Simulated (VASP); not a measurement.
# Rb3Ge4Br12 (a cell with a defect) in VASP: a series of runs

One crystal, Rb3Ge4Br12 (a cell with a defect), is run at these levels: PBE+D3(BJ); tasks: single point, molecular dynamics.

All numbers are computed with VASP 6.6.1; they aren't measurements. Logs are shortened: lines on timing, memory, paths and dates and some standing lists are left out, and cuts for length are marked.

## Step 1: Starting point

The cell holds a defect, 19 atoms: a = 9.857 Å, b = 9.857 Å, c = 8.309 Å, α = 99.99°, β = 80.01°, γ = 79.08°.

## Step 2: Single point, PBE+D3(BJ)

INCAR reads:

```
PREC = Accurate ; ENCUT = 520
EDIFF = 1E-6 ; ISMEAR = -1
SIGMA = 0.05 ; LREAL = Auto
LASPH = T ; NELM = 100
ALGO = Normal ; ISIF = 2
LWAVE = F ; LCHARG = F
GGA = PE ; IVDW = 12
NELECT = 168.0 ; NBANDS = 98
```

KPOINTS reads:

```
Automatic mesh
0
Gamma
  1 1 1
```

POSCAR reads:

```
Rb3Ge4Br12
1.0
   -6.2752220000     -7.6016960000      0.0000000000
    6.2752220000     -7.6016960000      0.0000000000
   -2.2651010000      0.0000000000      7.9938110000
Rb Ge Br
3 4 12
Direct
    0.9965325191      0.3234360774      0.7384087515
    0.4743921973      0.7422178855      0.6332899289
    0.5408577778      0.2854841333      0.2591379756
    0.0620990376      0.1308973674      0.0964746352
    0.9492336409      0.8251861728      0.9026858403
    0.6238734348      0.6244269445      0.1067826097
    0.3671211492      0.3673991473      0.9376378801
    0.8319937029      0.4321715570      0.1274235781
    0.1665744142      0.5711688473      0.9397019769
    0.7964480930      0.6688433367      0.7371202547
    0.8823007516      0.0738411409      0.3005324995
    0.1119701194      0.9423735429      0.7318286609
    0.1653239953      0.3304864133      0.2439762461
    0.3597191874      0.9840335751      0.0517024983
    0.6601572305      0.0222036532      0.9119680213
    0.3247122607      0.1720847699      0.6845295692
    0.4086450597      0.5972488881      0.3152313709
    0.5467451345      0.3929530592      0.7039070601
    0.6919102265      0.7905484248      0.2923386605
```

Potentials or basis: VASP PAW PBE potentials, release 64 (Rb_sv, Ge_d, Br).

On the command line:

```console
$ cat potpaw_PBE.64/Rb_sv/POTCAR potpaw_PBE.64/Ge_d/POTCAR potpaw_PBE.64/Br/POTCAR > POTCAR
$ mpirun -np 1 vasp_gam > vasp.out
```

OUTCAR:

```text
PREC = Accurate
   ENCUT = 520
   EDIFF = 1E-6
   ISMEAR = -1
   LREAL = Auto
   LASPH = T
   NELM = 100
   ISIF = 2
   GGA = PE
   IVDW = 12
   NELECT = 168.0
 IVDW          = 12

 ion  position               nearest neighbor table
   1  0.997  0.323  0.738-  16 3.21   8 3.25   9 3.56  10 3.60  12 3.70   4 3.88  13 4.17   7 4.33
                             3 5.79
   2  0.474  0.742  0.633-  17 3.01  19 3.41  10 3.41  18 3.55  12 3.62  14 3.71  16 4.14  15 4.18
                             6 4.24   3 4.87
   3  0.541  0.285  0.259-  17 3.02  15 3.39   7 3.54   8 3.54  13 3.67  18 3.68  11 3.71   6 3.95
                            14 4.04  16 4.24   2 4.87   1 5.79
   4  0.062  0.131  0.096-  11 2.45  13 2.60   1 3.88
   5  0.949  0.825  0.903-  12 2.53  10 2.72
   6  0.624  0.624  0.107-  19 2.33   8 2.57  17 2.58   3 3.95   2 4.24
   7  0.367  0.367  0.938-  18 2.47   9 2.53  16 2.74   3 3.54   1 4.33
   8  0.832  0.432  0.127-   6 2.57   1 3.25   3 3.54
   9  0.167  0.571  0.940-   7 2.53   1 3.56
  10  0.796  0.669  0.737-   5 2.72   2 3.41   1 3.60
  11  0.882  0.074  0.301-   4 2.45   3 3.71
  12  0.112  0.942  0.732-   5 2.53   2 3.62   1 3.70
  13  0.165  0.330  0.244-   4 2.60   3 3.67   1 4.17
  14  0.360  0.984  0.052-   2 3.71   3 4.04
  15  0.660  0.022  0.912-   3 3.39   2 4.18
  16  0.325  0.172  0.685-   7 2.74   1 3.21   2 4.14   3 4.24
  17  0.409  0.597  0.315-   6 2.58   2 3.01   3 3.02
  18  0.547  0.393  0.704-   7 2.47   2 3.55   3 3.68
  19  0.692  0.791  0.292-   6 2.33   2 3.41

  LATTYP: Found a base centered monoclinic cell.
 ALAT       =    12.5504440000
 B/A-ratio  =     1.2113828005
 C/A-ratio  =     0.6620109671
 COS(beta)  =    -0.2726235053

  Lattice vectors:

 A1 = (   6.2752220000,  -7.6016960000,   0.0000000000)
 A2 = (   6.2752220000,   7.6016960000,   0.0000000000)
 A3 = (  -2.2651010000,   0.0000000000,   7.9938110000)

Analysis of symmetry for initial positions (statically):
=====================================================================
 Subroutine PRICEL returns:
 Original cell was already a primitive cell.

 Routine SETGRP: Setting up the symmetry group for a
 base centered monoclinic supercell.

 Subroutine GETGRP returns: Found  1 space group operations
 (whereof  1 operations were pure point group operations)
 out of a pool of  4 trial point group operations.

The static configuration has the point symmetry C_1 .

Analysis of symmetry for dynamics (positions and initial velocities):
=====================================================================
[... 126 lines left out ...]
   ISIF   =      2    stress and relaxation
   ISYM   =      2    0-nonsym 1-usesym 2-fastsym
   POTIM  = 0.5000    time-step for ionic-motion
   TEBEG  =    0.0;   TEEND  =   0.0 temperature during run
   PSTRESS=    0.0 pullay stress
   NELECT =     168.0000    total number of electrons
   NUPDOWN=      -1.0000    fix difference up-down
   EMIN   =  10.00;   EMAX   =-10.00  energy-range for DOS
   EFERMI =   0.00;   METHOD = LEGACY
   ISMEAR =    -1;   SIGMA  =   0.05  broadening in eV -4-tet -1-fermi 0-gaus
   EFERMI_NEDOS =   21; number of points for ismear=-14 and -15
   IALGO  =     38    algorithm
   IMIX   =      4    mixing-type and parameters
     AMIX     =   0.40;   BMIX     =  1.00
     AMIX_MAG =   1.60;   BMIX_MAG =  1.00
  volume/ion in A,a.u.               =      40.14       270.87
  Fermi-wavevector in a.u.,A,eV,Ry     =   0.988713  1.868396 13.300413  0.977553
  Thomas-Fermi vector in A             =   2.120259
   LORBIT       =      0    0 simple, 1 ext, 2 COOP (PROOUT), +10 PAW based schemes
   GGA     = PE    functional components
   LHFCALC =     F    Hartree Fock is set to
   AEXX    =    0.0000 exact exchange contribution
   IVDW    =    12    specifies the selected vdW correction
   LEPSILON=     F    determine dielectric tensor
   LRPA    =     F    only Hartree local field effects (RPA)
 non-spin polarized calculation
  energy-cutoff  :      520.00
  volume of cell :      762.65
 maximum number of plane-waves:     10272
 NGX is ok and might be reduce to    80
   NGX = 37   NGY = 37   NGZ = 31

 number of electron     167.9999986 magnetization

 Free energy of the ion-electron system (eV)
  ---------------------------------------------------
  ext. energy  EPLUGINS =         0.00000000
  ---------------------------------------------------
  free energy    TOTEN  =       -56.09192382 eV

  energy without entropy =      -56.09192379  energy(sigma->0) =      -56.09192380

 E-fermi :   0.5535     XC(G=0):  -7.1397

 val. band max:       -0.3736125592   @ k =   0.0000   0.0000   0.0000
 cond. band min:       1.4807081182   @ k =   0.0000   0.0000   0.0000
 fundamental gap:      1.8543206774
 Fermi energy:         0.5535203735

 k-point     1 :       0.0000    0.0000    0.0000
  band No.  band energies     occupation
      1     -26.6150      2.00000
      2     -26.3688      2.00000
      3     -26.3461      2.00000
      4     -25.3140      2.00000
      5     -25.3096      2.00000
      6     -25.2937      2.00000
[... 88 lines left out ...]
     95       3.8245      0.00000
     96       3.9003      0.00000
 [bands above 96 left out]

------------------------ aborting loop because EDIFF is reached ----------------------------------------

 Edisp (eV)   -3.47893

 E8    (eV) :    -1.5280

  FORCE on cell =-STRESS in cart. coord.  units (eV):
  Direction    XX          YY          ZZ          XY          YZ          ZX
  --------------------------------------------------------------------------------------
  -------------------------------------------------------------------------------------
  Total       3.46343     7.13147     7.20111    -3.22520     0.71442    -0.17123
  in kB       7.27602    14.98188    15.12817    -6.77554     1.50085    -0.35971
  external pressure =       12.46 kB  Pullay stress =        0.00 kB

 VOLUME and BASIS-vectors are now :
 -----------------------------------------------------------------------------
  energy-cutoff  :      520.00
  volume of cell :      762.65
      direct lattice vectors                 reciprocal lattice vectors
    -6.275222000 -7.601696000  0.000000000    -0.079678456 -0.065774796 -0.022577435
     6.275222000 -7.601696000  0.000000000     0.079678456 -0.065774796  0.022577435
    -2.265101000  0.000000000  7.993811000     0.000000000  0.000000000  0.125096778

 POSITION                                       TOTAL-FORCE (eV/Angst)
 -----------------------------------------------------------------------------------
     -5.89640    -10.03400      5.90270         0.322378      0.123497     -0.416943
      0.24620     -9.24830      5.06240         0.151179     -0.525959      0.957430
     -2.18950     -6.28160      2.07150        -0.969946      0.645948      0.111020
      0.21320     -1.46710      0.77120        -0.749205     -1.014537     -0.290297
     -2.82310    -13.48860      7.21590         1.234449      0.633992     -0.093593
     -0.23840     -9.48920      0.85360         0.182887      0.447333     -1.120689
[... 11 lines left out ...]
     -2.55950     -7.14330      5.62690        -0.007210     -0.854915     -0.274650
     -0.04320    -11.26920      2.33690         0.249931     -0.960637      0.717137
 -----------------------------------------------------------------------------------
    total drift:                               -0.001585      0.002187     -0.008268

  FREE ENERGIE OF THE ION-ELECTRON SYSTEM (eV)
  ---------------------------------------------------
  free  energy   TOTEN  =       -59.5708542756 eV

  energy  without entropy=      -59.5708542409  energy(sigma->0) =      -59.57085426
```

OSZICAR:

```text
N       E                     dE             d eps       ncg     rms          rms(c)
DAV:   1     0.251711779223E+04    0.25171E+04   -0.74963E+04   280   0.242E+03
DAV:   2     0.475119323669E+03   -0.20420E+04   -0.19908E+04   236   0.724E+02
DAV:   3    -0.319059266790E+01   -0.47831E+03   -0.46289E+03   246   0.223E+02
DAV:   4    -0.561664482650E+02   -0.52976E+02   -0.52072E+02   232   0.836E+01
DAV:   5    -0.588929978278E+02   -0.27265E+01   -0.27135E+01   280   0.198E+01    0.123E+01
DAV:   6    -0.561785404851E+02    0.27145E+01   -0.57185E+00   312   0.848E+00    0.774E+00
DAV:   7    -0.560730247176E+02    0.10552E+00   -0.24404E+00   256   0.386E+00    0.281E+00
DAV:   8    -0.560854723363E+02   -0.12448E-01   -0.42883E-01   240   0.251E+00    0.101E+00
DAV:   9    -0.560863690835E+02   -0.89675E-03   -0.70727E-02   224   0.966E-01    0.300E-01
DAV:  10    -0.560899446699E+02   -0.35756E-02   -0.12014E-02   312   0.310E-01    0.174E-01
DAV:  11    -0.560915864378E+02   -0.16418E-02   -0.24440E-03   248   0.168E-01    0.677E-02
DAV:  12    -0.560918371646E+02   -0.25073E-03   -0.68406E-04   224   0.828E-02    0.398E-02
DAV:  13    -0.560919088722E+02   -0.71708E-04   -0.15737E-04   216   0.425E-02    0.187E-02
DAV:  14    -0.560919217733E+02   -0.12901E-04   -0.45386E-05   240   0.213E-02    0.737E-03
DAV:  15    -0.560919232081E+02   -0.14348E-05   -0.60733E-06   200   0.886E-03    0.450E-03
DAV:  16    -0.560919238220E+02   -0.61385E-06   -0.19328E-06   152   0.492E-03
   1 F= -.59570854E+02 E0= -.59570854E+02  d E =-.346129E-07
```

stdout:

```text
POSCAR found type information on POSCAR RbGeBr
 POSCAR found :  3 types and      19 ions
 scaLAPACK will be used
 LDA part: xc-table for (Slater+PW92), standard interpolation
 POSCAR, INCAR and KPOINTS ok, starting setup
 FFT: planning ... GRIDC
 FFT: planning ... GRID_SOFT
 FFT: planning ... GRID
 WAVECAR not read
 entering main loop
 the old and the new charge density differ
 old charge density:   167.00000 new  168.00000
    0.123E+01
```

Run time: 2.9 min. Hardware: 1 thread of Intel Xeon 6975P-C (Granite Rapids), shared host; peak memory 0.76 GiB.

What came out:

| Item | Value |
| --- | --- |
| Free energy | -59.5709 eV |
| Largest force | 1.391 eV/Å |
| Band gap on the k mesh | 1.85 eV, direct |
| Dispersion energy per atom | -0.183 eV |

Forces on the atoms (eV/Å):
```
Rb   0.322  0.123 -0.417
Rb   0.151 -0.526  0.957
Rb  -0.970  0.646  0.111
Ge  -0.749 -1.015 -0.290
Ge   1.234  0.634 -0.094
Ge   0.183  0.447 -1.121
Ge  -0.171  0.695 -0.649
Br   0.094  0.334  0.210
Br   0.018 -0.074 -0.215
Br  -0.774 -0.544  0.056
Br  -0.208  0.037  0.411
Br  -0.104  0.771 -0.306
Br   0.201  0.289  0.509
Br   0.722  0.912  0.319
Br  -0.919 -0.866 -0.093
Br   0.113 -0.391  0.557
Br   0.611  0.341 -0.389
Br  -0.007 -0.855 -0.275
Br   0.250 -0.961  0.717
```

Levels at points of the mesh, in eV from the valence-band top:
| k point | band 82 | band 83 | band 84 | band 85 | band 86 | band 87 |
| --- | --- | --- | --- | --- | --- | --- |
| (0.00, 0.00, 0.00) | -0.50 | -0.41 | 0.00 | 1.85 | 2.20 | 2.32 |

Caveat: the cell carries a net charge on a neutralising background, which shifts energy and pressure; the cell is charged against a uniform background, so pressure and absolute levels hang on convention.

## Step 3: Single point, PBE+D3(BJ)

INCAR reads:

```
SYSTEM = Rb3Ge4Br12
PREC     = Accurate       ! precision mode
ENCUT    = 520            ! plane-wave cutoff, eV
EDIFF    = 1E-6           ! SCF threshold, eV
ISMEAR   = -1             ! smearing method
SIGMA    = 0.05           ! smearing width, eV
LREAL    = Auto         
LASPH    = .True.         ! aspherical terms in the spheres
NELM     = 100            ! most SCF steps
ALGO     = Normal         ! electronic algorithm
ISIF     = 2              ! what is computed and relaxed
LWAVE    = .False.        ! write WAVECAR
LCHARG   = .False.        ! write CHGCAR
GGA      = PE             ! functional
IVDW     = 12             ! dispersion correction
NBANDS   = 98             ! bands
NELECT   = 168.0
```

KPOINTS reads:

```
Automatic mesh
0
Gamma
  1 1 1
  0 0 0
```

POSCAR reads:

```
Rb3Ge4Br12
1.0
   -6.2752220000     -7.6016960000      0.0000000000
    6.2752220000     -7.6016960000      0.0000000000
   -2.2651010000      0.0000000000      7.9938110000
Rb Ge Br
3 4 12
Direct
    0.9969695828      0.3572939921      0.7114003571
    0.4806232712      0.7616126719      0.6610614136
    0.5708588780      0.2523916177      0.2514445238
    0.1094895156      0.1164205970      0.0571692275
    0.9087066498      0.8472436013      0.9707760166
    0.6455693490      0.6080061689      0.0676273182
    0.3369690802      0.3667817670      0.9379631317
    0.8126056002      0.4090165221      0.1362804299
    0.1455630172      0.5861552730      0.9627448034
    0.8307580530      0.6408872219      0.7631528942
    0.9089420523      0.0566977207      0.3066872609
    0.0868349703      0.9105608740      0.7251610027
    0.1342560723      0.3355075173      0.2616649305
    0.3359458780      0.9843647474      0.0302734203
    0.6892848478      0.0282129317      0.9241649571
    0.3028105563      0.1955256045      0.7084730925
    0.3837982759      0.6079804008      0.2444891429
    0.5603730380      0.4316950479      0.7116755700
    0.7175275222      0.7784018073      0.2820181763
```

Potentials or basis: VASP PAW PBE potentials, release 64 (Rb_sv, Ge_d, Br).

On the command line:

```console
$ cat potpaw_PBE.64/Rb_sv/POTCAR potpaw_PBE.64/Ge_d/POTCAR potpaw_PBE.64/Br/POTCAR > POTCAR
$ mpirun -np 1 vasp_gam > vasp.out
```

OUTCAR:

```text
SYSTEM = Rb3Ge4Br12
   PREC = Accurate
   ENCUT = 520
   EDIFF = 1E-6
   ISMEAR = -1
   LREAL = Auto
   LASPH = .True.
   NELM = 100
   ISIF = 2
   GGA = PE
   IVDW = 12
   NELECT = 168.0
 IVDW          = 12

 ion  position               nearest neighbor table
   1  0.997  0.357  0.711-  10 2.88  16 3.13   9 3.50   8 3.58  13 3.70   7 4.13   6 4.19   4 4.19
                            18 4.23
   2  0.481  0.762  0.661-  18 3.32  14 3.35  19 3.63  10 3.72  12 3.79  17 3.88  15 4.19  16 4.23
                             3 5.38
   3  0.571  0.252  0.251-  15 3.08   8 3.18  17 3.65  11 3.67  18 3.90   7 3.94   6 4.20  13 4.21
                            14 4.22   2 5.38
[... 331 lines left out ...]
  Total      11.26431     6.89882     2.27479    -1.19328    -2.70048    -0.49497
  in kB      23.66418    14.49312     4.77891    -2.50686    -5.67319    -1.03983
  external pressure =       14.31 kB  Pullay stress =        0.00 kB

 VOLUME and BASIS-vectors are now :
 -----------------------------------------------------------------------------
  energy-cutoff  :      520.00
  volume of cell :      762.65
      direct lattice vectors                 reciprocal lattice vectors
    -6.275222000 -7.601696000  0.000000000    -0.079678456 -0.065774796 -0.022577435
     6.275222000 -7.601696000  0.000000000     0.079678456 -0.065774796  0.022577435
    -2.265101000  0.000000000  7.993811000     0.000000000  0.000000000  0.125096778

 POSITION                                       TOTAL-FORCE (eV/Angst)
 -----------------------------------------------------------------------------------
     -5.62550    -10.29470      5.68680        -0.683060      0.748821     -0.376483
      0.26590     -9.44310      5.28440         0.096294      0.003608     -0.229396
     -2.56800     -6.25810      2.01000         0.209041      0.201418      0.727723
     -0.08600     -1.71730      0.45700         1.618400      0.711986      0.331944
     -2.58460    -13.34820      7.76020         0.579544     -0.079285     -0.416548
     -0.38890     -9.52930      0.54060         0.303416      0.365116      0.137402
[... 11 lines left out ...]
     -2.41950     -7.54140      5.68900        -0.026700      0.487444      0.319419
     -0.25680    -11.37160      2.25440         0.259696     -0.029836      0.134366
 -----------------------------------------------------------------------------------
    total drift:                               -0.012808      0.014203      0.002665

  FREE ENERGIE OF THE ION-ELECTRON SYSTEM (eV)
  ---------------------------------------------------
  free  energy   TOTEN  =       -60.6358431251 eV

  energy  without entropy=      -60.6358431250  energy(sigma->0) =      -60.63584313
```

OSZICAR:

```text
N       E                     dE             d eps       ncg     rms          rms(c)
DAV:   1     0.255230081427E+04    0.25523E+04   -0.75186E+04   262   0.244E+03
DAV:   2     0.516328188029E+03   -0.20360E+04   -0.19805E+04   236   0.721E+02
DAV:   3    -0.350999185567E+01   -0.51984E+03   -0.50643E+03   262   0.228E+02
DAV:   4    -0.564599953968E+02   -0.52950E+02   -0.52262E+02   224   0.809E+01
DAV:   5    -0.594218678816E+02   -0.29619E+01   -0.29326E+01   272   0.198E+01    0.121E+01
DAV:   6    -0.572140620672E+02    0.22078E+01   -0.45607E+00   304   0.804E+00    0.769E+00
DAV:   7    -0.571217094121E+02    0.92353E-01   -0.19392E+00   264   0.360E+00    0.244E+00
DAV:   8    -0.571367323956E+02   -0.15023E-01   -0.25219E-01   264   0.236E+00    0.803E-01
DAV:   9    -0.571453013489E+02   -0.85690E-02   -0.43703E-02   264   0.828E-01    0.238E-01
DAV:  10    -0.571481866806E+02   -0.28853E-02   -0.67959E-03   304   0.266E-01    0.141E-01
DAV:  11    -0.571496157608E+02   -0.14291E-02   -0.19019E-03   232   0.158E-01    0.490E-02
DAV:  12    -0.571498373852E+02   -0.22162E-03   -0.54750E-04   272   0.717E-02    0.334E-02
DAV:  13    -0.571498769408E+02   -0.39556E-04   -0.94447E-05   232   0.325E-02    0.155E-02
DAV:  14    -0.571498903777E+02   -0.13437E-04   -0.30978E-05   216   0.191E-02    0.878E-03
DAV:  15    -0.571498924519E+02   -0.20742E-05   -0.55811E-06   200   0.880E-03    0.470E-03
DAV:  16    -0.571498930937E+02   -0.64186E-06   -0.28627E-06   168   0.627E-03
   1 F= -.60635843E+02 E0= -.60635843E+02  d E =-.113153E-09
```

stdout:

```text
POSCAR found type information on POSCAR RbGeBr
 POSCAR found :  3 types and      19 ions
 scaLAPACK will be used
 LDA part: xc-table for (Slater+PW92), standard interpolation
 POSCAR, INCAR and KPOINTS ok, starting setup
 FFT: planning ... GRIDC
 FFT: planning ... GRID_SOFT
 FFT: planning ... GRID
 WAVECAR not read
 entering main loop
 the old and the new charge density differ
 old charge density:   167.00000 new  168.00000
    0.121E+01
```

Wall time 2.4 min (1 thread of Intel Xeon 6975P-C (Granite Rapids), shared host); peak memory 0.76 GiB.

What came out:

```yaml
Free_energy: -60.6358 eV
Largest_force: 1.799 eV/Å
Band_gap_on_the_k_mesh: 2.59 eV, direct
Dispersion_energy_per_atom: -0.183 eV
```

Forces on the atoms (eV/Å):
```
Rb  -0.683  0.749 -0.376
Rb   0.096  0.004 -0.229
Rb   0.209  0.201  0.728
Ge   1.618  0.712  0.332
Ge   0.580 -0.079 -0.417
Ge   0.303  0.365  0.137
Ge   0.237 -1.212  0.498
Br   0.112 -0.008 -0.253
Br  -0.445  0.116 -0.380
Br   1.206 -0.742  0.097
Br  -0.213 -0.368 -0.395
Br  -0.056  0.320  0.207
Br  -0.302 -0.220  0.122
Br  -1.456 -0.312  0.433
Br  -0.676  0.014 -0.456
Br  -0.290  0.287 -0.635
Br  -0.473 -0.285  0.133
Br  -0.027  0.487  0.319
Br   0.260 -0.030  0.134
```

Caveat: the cell carries a net charge on a neutralising background, which shifts energy and pressure; the cell is charged against a uniform background, so pressure and absolute levels hang on convention.

[end of part 1 of 2]
